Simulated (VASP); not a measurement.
# Li6CuF8 (Fm-3m) in VASP: electric field gradients with r2SCAN

Aim: the electric field gradients of Li6CuF8 with r2SCAN.

All numbers are computed with VASP 6.6.1; they aren't measurements. Logs are shortened: lines on timing, memory, paths and dates and some standing lists are left out, and cuts for length are marked.

### Step 1. The cell of the first run

Symmetry: Fm-3m, No. 225, cubic system. The conventional cell has a = 8.297 Å, b = 8.297 Å, c = 8.297 Å, α = 90.00°, β = 90.00°, γ = 90.00°. Li (site symmetry mmm) has 6 F at 2.07 Å within 2.7 Å. Cu (site symmetry m-3m) has 6 F at 2.02 Å within 2.7 Å. F (site symmetry -43m) has 6 Li at 2.07 Å within 2.7 Å. F (site symmetry 4mm) has 1 Cu at 2.02 Å and 4 Li at 2.07 Å within 2.7 Å.

### Step 2. Electric field gradients, r2SCAN, collinear spin

POSCAR reads:

```
Li6CuF8
1.0
    0.0000000000      4.1483160000      4.1483160000
    4.1483160000      0.0000000000      4.1483160000
    4.1483160000      4.1483160000      0.0000000000
Li Cu F
6 1 8
Direct
    0.5000000000      0.0000000000      0.0000000000
    0.0000000000      0.5000000000      0.0000000000
    0.5000000000      0.5000000000      0.0000000000
    0.0000000000      0.0000000000      0.5000000000
    0.5000000000      0.0000000000      0.5000000000
    0.0000000000      0.5000000000      0.5000000000
    0.0000000000      0.0000000000      0.0000000000
    0.2500000000      0.2500000000      0.2500000000
    0.7570260000      0.2429740000      0.2429740000
    0.7570260000      0.7570260000      0.2429740000
    0.2429740000      0.7570260000      0.2429740000
    0.7570260000      0.2429740000      0.7570260000
    0.2429740000      0.2429740000      0.7570260000
    0.2429740000      0.7570260000      0.7570260000
    0.7500000000      0.7500000000      0.7500000000
```

INCAR.step1 reads:

```
PREC = Accurate ; ENCUT = 520
ISMEAR = -1 ; SIGMA = 0.05
LREAL = Auto ; LASPH = True
NELM = 150 ; ISPIN = 2
MAGMOM = 0 0 0 0 0 0 1 0 0 0 0 0 0 0 0 ; LMAXMIX = 4
NBANDS = 60 ; GGA = PE
ALGO = Normal ; EDIFF = 1E-4
LWAVE = True ; LCHARG = False
```

INCAR.step2 reads:

```
PREC = Accurate ; ENCUT = 520
EDIFF = 1E-8 ; ISMEAR = -1
SIGMA = 0.05 ; LREAL = Auto
LASPH = True ; NELM = 150
ALGO = Normal ; ISIF = 2
LWAVE = False ; LCHARG = False
ISPIN = 2 ; MAGMOM = 0 0 0 0 0 0 1 0 0 0 0 0 0 0 0
LORBIT = 11 ; LMAXMIX = 4
METAGGA = R2SCAN ; LMIXTAU = True
LEFG = True ; NBANDS = 60
ISTART = 1
```

KPOINTS reads:

```
regular mesh
0
Gamma
  7 7 7
```

Potentials or basis: VASP PAW PBE potentials, release 64 (Li_sv, Cu, F).

Command:

```
$ cat potpaw_PBE.64/Li_sv/POTCAR potpaw_PBE.64/Cu/POTCAR potpaw_PBE.64/F/POTCAR > POTCAR
$ cp INCAR.step1 INCAR
$ mpirun -np 1 vasp_std > vasp.out
$ cp INCAR.step2 INCAR
$ mpirun -np 1 vasp_std > vasp.out
```

OUTCAR:

```text
PREC = Accurate
   ENCUT = 520
   EDIFF = 1E-8
   ISMEAR = -1
   LREAL = Auto
   LASPH = True
   NELM = 150
   ISIF = 2
   ISPIN = 2
   LORBIT = 11
   METAGGA = R2SCAN
   ISTART = 1

 ion  position               nearest neighbor table
   1  0.500  0.000  0.000-   8 2.07  15 2.07  11 2.07  12 2.07  13 2.07  10 2.07
   2  0.000  0.500  0.000-   8 2.07  15 2.07  10 2.07  13 2.07  14 2.07   9 2.07
   3  0.500  0.500  0.000-   8 2.07  15 2.07  11 2.07  12 2.07  14 2.07   9 2.07
   4  0.000  0.000  0.500-   8 2.07  15 2.07  11 2.07  12 2.07  14 2.07   9 2.07
   5  0.500  0.000  0.500-   8 2.07  15 2.07  10 2.07  13 2.07  14 2.07   9 2.07
   6  0.000  0.500  0.500-   8 2.07  15 2.07  11 2.07  12 2.07  13 2.07  10 2.07
   7  0.000  0.000  0.000-   9 2.02  10 2.02  11 2.02  12 2.02  13 2.02  14 2.02
   8  0.250  0.250  0.250-   1 2.07   2 2.07   3 2.07   4 2.07   5 2.07   6 2.07
   9  0.757  0.243  0.243-   7 2.02   3 2.07   4 2.07   5 2.07   2 2.07
  10  0.757  0.757  0.243-   7 2.02   2 2.07   5 2.07   6 2.07   1 2.07
  11  0.243  0.757  0.243-   7 2.02   3 2.07   4 2.07   6 2.07   1 2.07
  12  0.757  0.243  0.757-   7 2.02   3 2.07   4 2.07   6 2.07   1 2.07
  13  0.243  0.243  0.757-   7 2.02   2 2.07   5 2.07   6 2.07   1 2.07
  14  0.243  0.757  0.757-   7 2.02   3 2.07   4 2.07   5 2.07   2 2.07
  15  0.750  0.750  0.750-   1 2.07   2 2.07   3 2.07   4 2.07   5 2.07   6 2.07

  LATTYP: Found a face centered cubic cell.
 ALAT       =     8.2966320000

  Lattice vectors:

 A1 = (   0.0000000000,   4.1483160000,   4.1483160000)
 A2 = (   4.1483160000,   0.0000000000,   4.1483160000)
 A3 = (   4.1483160000,   4.1483160000,   0.0000000000)

Analysis of symmetry for initial positions (statically):
=====================================================================
 Subroutine PRICEL returns:
 Original cell was already a primitive cell.

 Routine SETGRP: Setting up the symmetry group for a
 face centered cubic supercell.

 Subroutine GETGRP returns: Found 48 space group operations
 (whereof 48 operations were pure point group operations)
 out of a pool of 48 trial point group operations.

The static configuration has the point symmetry O_h .

Analysis of symmetry for dynamics (positions and initial velocities):
=====================================================================
 Subroutine PRICEL returns:
 Original cell was already a primitive cell.

 Routine SETGRP: Setting up the symmetry group for a
 face centered cubic supercell.

 Subroutine GETGRP returns: Found 48 space group operations
 (whereof 48 operations were pure point group operations)
 out of a pool of 48 trial point group operations.

The dynamic configuration has the point symmetry O_h .

Analysis of structural, dynamic, and magnetic symmetry:
=====================================================================
 Subroutine PRICEL returns:
 Original cell was already a primitive cell.

 Routine SETGRP: Setting up the symmetry group for a
 face centered cubic supercell.

 Subroutine GETGRP returns: Found 48 space group operations
 (whereof 48 operations were pure point group operations)
 out of a pool of 48 trial point group operations.

The overall configuration has the point symmetry O_h .

 Subroutine INISYM returns: Found 48 space group operations
 (whereof 48 operations are pure point group operations),
 and found     1 'primitive' translations

----------------------------------------------------------------------------------------

                                     Primitive cell

  volume of cell :     142.7728

  direct lattice vectors                    reciprocal lattice vectors
     0.000000000  4.148316000  4.148316000    -0.120530837  0.120530837  0.120530837
     4.148316000  0.000000000  4.148316000     0.120530837 -0.120530837  0.120530837
     4.148316000  4.148316000  0.000000000     0.120530837  0.120530837 -0.120530837

  length of vectors
     5.866604748  5.866604748  5.866604748     0.208765534  0.208765534  0.208765534

  position of ions in fractional coordinates (direct lattice)
     0.500000000  0.000000000  0.000000000
     0.000000000  0.500000000  0.000000000
     0.500000000  0.500000000  0.000000000
     0.000000000  0.000000000  0.500000000
     0.500000000  0.000000000  0.500000000
     0.000000000  0.500000000  0.500000000
     0.000000000  0.000000000  0.000000000
[... 1299 lines left out ...]
      5     -44.3369      1.00000
      6     -44.3369      1.00000
[... 1129 lines left out ...]
     53      13.7270      0.00000
     54      13.7970      0.00000
 [bands above 54 left out]

------------------------ aborting loop because EDIFF is reached ----------------------------------------

  FORCE on cell =-STRESS in cart. coord.  units (eV):
  Direction    XX          YY          ZZ          XY          YZ          ZX
  --------------------------------------------------------------------------------------
  -------------------------------------------------------------------------------------
  Total       -4.4616085     -4.4616085     -4.4616085     -0.0000000      0.0000000      0.0000000
  in kB      -50.0675739    -50.0675739    -50.0675739     -0.0000000      0.0000000      0.0000000
  external PRESSURE =     -50.0675739 kB  Pullay stress =       0.0000000 kB

 VOLUME and BASIS-vectors are now :
 -----------------------------------------------------------------------------
  energy-cutoff  :      520.00
  volume of cell :      142.77
      direct lattice vectors                 reciprocal lattice vectors
     0.000000000  4.148316000  4.148316000    -0.120530837  0.120530837  0.120530837
     4.148316000  0.000000000  4.148316000     0.120530837 -0.120530837  0.120530837
     4.148316000  4.148316000  0.000000000     0.120530837  0.120530837 -0.120530837

 POSITION                                       TOTAL-FORCE (eV/Angst)
 -----------------------------------------------------------------------------------
      0.00000      2.07416      2.07416         0.000000      0.000000      0.000000
      2.07416      0.00000      2.07416         0.000000      0.000000      0.000000
      2.07416      2.07416      4.14832         0.000000      0.000000      0.000000
      2.07416      2.07416      0.00000         0.000000      0.000000      0.000000
      2.07416      4.14832      2.07416         0.000000      0.000000      0.000000
      4.14832      2.07416      2.07416         0.000000      0.000000      0.000000
      0.00000      0.00000      0.00000         0.000000      0.000000      0.000000
      2.07416      2.07416      2.07416         0.000000      0.000000      0.000000
      2.01587      4.14832      4.14832        -0.261302      0.000000      0.000000
      4.14832      4.14832      6.28077         0.000000      0.000000      0.261302
      4.14832      2.01587      4.14832         0.000000     -0.261302      0.000000
      4.14832      6.28077      4.14832         0.000000      0.261302      0.000000
      4.14832      4.14832      2.01587         0.000000      0.000000     -0.261302
      6.28077      4.14832      4.14832         0.261302      0.000000      0.000000
      6.22247      6.22247      6.22247        -0.000000      0.000000     -0.000000
 -----------------------------------------------------------------------------------
    total drift:                                0.000000      0.000000      0.000000

  FREE ENERGIE OF THE ION-ELECTRON SYSTEM (eV)
  ---------------------------------------------------
  free  energy   TOTEN  =       -92.9173084142 eV

  energy  without entropy=      -92.8637741005  energy(sigma->0) =      -92.89054126

 Electric field gradients (V/A^2)
---------------------------------------------------------------------
 ion       V_xx      V_yy      V_zz      V_xy      V_xz      V_yz
---------------------------------------------------------------------
   1      -0.001     0.000     0.000    -0.004    -0.004     0.518
   2       0.000    -0.001     0.000    -0.004     0.518    -0.004
   3       0.000     0.000    -0.000    -0.524    -0.004    -0.004
   4       0.000     0.000    -0.001     0.518    -0.004    -0.004
   5       0.000    -0.000     0.000    -0.004    -0.524    -0.004
   6      -0.000     0.000     0.000    -0.004    -0.004    -0.524
   7      -0.000    -0.000    -0.000    -0.003    -0.003    -0.003
   8      -0.000    -0.000     0.000    -0.004    -0.004    -0.004
   9      38.345   -19.172   -19.172    -0.002    -0.002    -0.001
  10     -19.172   -19.172    38.345    -0.001    -0.002    -0.002
  11     -19.172    38.345   -19.172    -0.002    -0.001    -0.002
  12     -19.172    38.345   -19.172    -0.002    -0.001    -0.002
  13     -19.172   -19.172    38.345    -0.001    -0.002    -0.002
  14      38.345   -19.172   -19.172    -0.002    -0.002    -0.001
  15      -0.000    -0.000     0.000    -0.004    -0.004    -0.004
---------------------------------------------------------------------

 Electric field gradients after diagonalization (V/A^2)
 (convention: |V_zz| > |V_xx| > |V_yy|)
----------------------------------------------------------------------
 ion       V_xx      V_yy      V_zz     asymmetry (V_yy - V_xx)/ V_zz
----------------------------------------------------------------------
   1      -0.518    -0.001     0.519       0.996
   2      -0.518    -0.001     0.519       0.996
   3       0.524     0.000    -0.524       1.000
   4      -0.518    -0.001     0.519       0.996
   5       0.524     0.000    -0.524       1.000
   6       0.524     0.000    -0.524       1.000
   7       0.003     0.003    -0.007       0.000
   8       0.004     0.004    -0.007       0.000
   9     -19.173   -19.171    38.345       0.000
  10     -19.173   -19.171    38.345       0.000
  11     -19.173   -19.171    38.345       0.000
  12     -19.173   -19.171    38.345       0.000
  13     -19.173   -19.171    38.345       0.000
  14     -19.173   -19.171    38.345       0.000
  15       0.004     0.004    -0.007       0.000
----------------------------------------------------------------------

           NMR quadrupolar parameters

 Cq : quadrupolar parameter    Cq=e*Q*V_zz/h
 eta: asymmetry parameters     (V_yy - V_xx)/ V_zz
 Q  : nuclear electric quadrupole moment in mb (millibarn)
----------------------------------------------------------------------
 ion       Cq(MHz)       eta       Q (mb)
----------------------------------------------------------------------
   1       0.001       0.996       1.000
   2       0.001       0.996       1.000
   3      -0.001       1.000       1.000
   4       0.001       0.996       1.000
   5      -0.001       1.000       1.000
   6      -0.001       1.000       1.000
   7      -0.000       0.000       1.000
   8      -0.000       0.000       1.000
   9       0.093       0.000       1.000
  10       0.093       0.000       1.000
  11       0.093       0.000       1.000
  12       0.093       0.000       1.000
  13       0.093       0.000       1.000
  14       0.093       0.000       1.000
  15      -0.000       0.000       1.000
----------------------------------------------------------------------

 total charge

# of ion       s       p       d       tot
------------------------------------------
    1        2.007   0.012   0.000   2.019
    2        2.007   0.012   0.000   2.019
    3        2.007   0.012   0.000   2.019
    4        2.007   0.012   0.000   2.019
    5        2.007   0.012   0.000   2.019
    6        2.007   0.012   0.000   2.019
    7        0.294   0.353   9.081   9.727
    8        1.731   4.415   0.000   6.147
    9        1.736   4.394   0.000   6.130
   10        1.736   4.394   0.000   6.130
   11        1.736   4.394   0.000   6.130
   12        1.736   4.394   0.000   6.130
   13        1.736   4.394   0.000   6.130
   14        1.736   4.394   0.000   6.130
   15        1.731   4.415   0.000   6.147
--------------------------------------------------
tot         26.218  35.619   9.081  70.919

 magnetization (x)

# of ion       s       p       d       tot
------------------------------------------
    1       -0.000  -0.000   0.000  -0.000
    2       -0.000  -0.000   0.000  -0.000
    3       -0.000  -0.000   0.000  -0.000
    4       -0.000  -0.000   0.000  -0.000
    5       -0.000  -0.000   0.000  -0.000
    6       -0.000  -0.000   0.000  -0.000
    7       -0.004  -0.003   0.753   0.746
    8       -0.000  -0.000   0.000  -0.000
    9        0.001   0.041   0.000   0.042
   10        0.001   0.041   0.000   0.042
   11        0.001   0.041   0.000   0.042
   12        0.001   0.041   0.000   0.042
   13        0.001   0.041   0.000   0.042
   14        0.001   0.041   0.000   0.042
   15       -0.000  -0.000   0.000  -0.000
--------------------------------------------------
tot          0.001   0.244   0.753   0.998
```

Run time: 50 min. Hardware: 1 thread of Intel Xeon Platinum 8259CL at 2.50GHz (Skylake/Cascade Lake), shared host; peak memory 0.58 GiB.

What came out:

| Quantity | Value |
| --- | --- |
| Free energy | -92.9173 eV |
| Largest force | 0.261 eV/Å |
| Band gap on the k mesh | zero (filled and empty bands overlap) |
| Net moment | 1.00 μB per cell |
| Site moments | Li -0.00; Cu +0.75; F -0.00, +0.04 (each value once) μB |
| Largest electric field gradient by atom | Li +0.5; Cu -0.0; F -0.0, +38.3 (each value once) V/Å² |
| Valence electrons inside the program's atomic spheres | Li 2.02; Cu 9.73; F 6.15, 6.13 (each value once) |

Forces in eV/Å, atoms in the order of the input:
```
Li   0.000  0.000  0.000
Li   0.000  0.000  0.000
Li   0.000  0.000  0.000
Li   0.000  0.000  0.000
Li   0.000  0.000  0.000
Li   0.000  0.000  0.000
Cu   0.000  0.000  0.000
F    0.000  0.000  0.000
F   -0.261  0.000  0.000
F    0.000  0.000  0.261
F    0.000 -0.261  0.000
F    0.000  0.261  0.000
F    0.000  0.000 -0.261
F    0.261  0.000  0.000
F    0.000  0.000  0.000
```

Electric field gradients, principal values (V/Å²):
| atom | least | middle | greatest (by size) |
| --- | --- | --- | --- |
| 1 Li | -0.001 | -0.518 | 0.519 |
| 2 Li | -0.001 | -0.518 | 0.519 |
| 3 Li | 0.000 | -0.524 | 0.524 |
| 4 Li | -0.001 | -0.518 | 0.519 |
| 5 Li | 0.000 | -0.524 | 0.524 |
| 6 Li | 0.000 | -0.524 | 0.524 |
| 7 Cu | 0.003 | 0.003 | -0.007 |
| 8 F | 0.004 | 0.004 | -0.007 |
| 9 F | -19.171 | -19.173 | 38.345 |
| 10 F | -19.171 | -19.173 | 38.345 |
| 11 F | -19.171 | -19.173 | 38.345 |
| 12 F | -19.171 | -19.173 | 38.345 |
| 13 F | -19.171 | -19.173 | 38.345 |
| 14 F | -19.171 | -19.173 | 38.345 |
| 15 F | 0.004 | 0.004 | -0.007 |

Caveat: the cutoff is under 1.25 times the usual one of these potentials, so pressure, stress and relaxed cells hold a basis-set (Pulay) error; semilocal functionals underestimate gaps, and a narrow one can read as zero; without QUAD_EFG the Cq values of the log hold for a quadrupole moment of 1 mb, not for the nuclei; the PAW data sets were made with another functional, which shifts forces and pressure a little; a cell with one magnetic atom can't hold antiferromagnetic order, which such compounds often take.
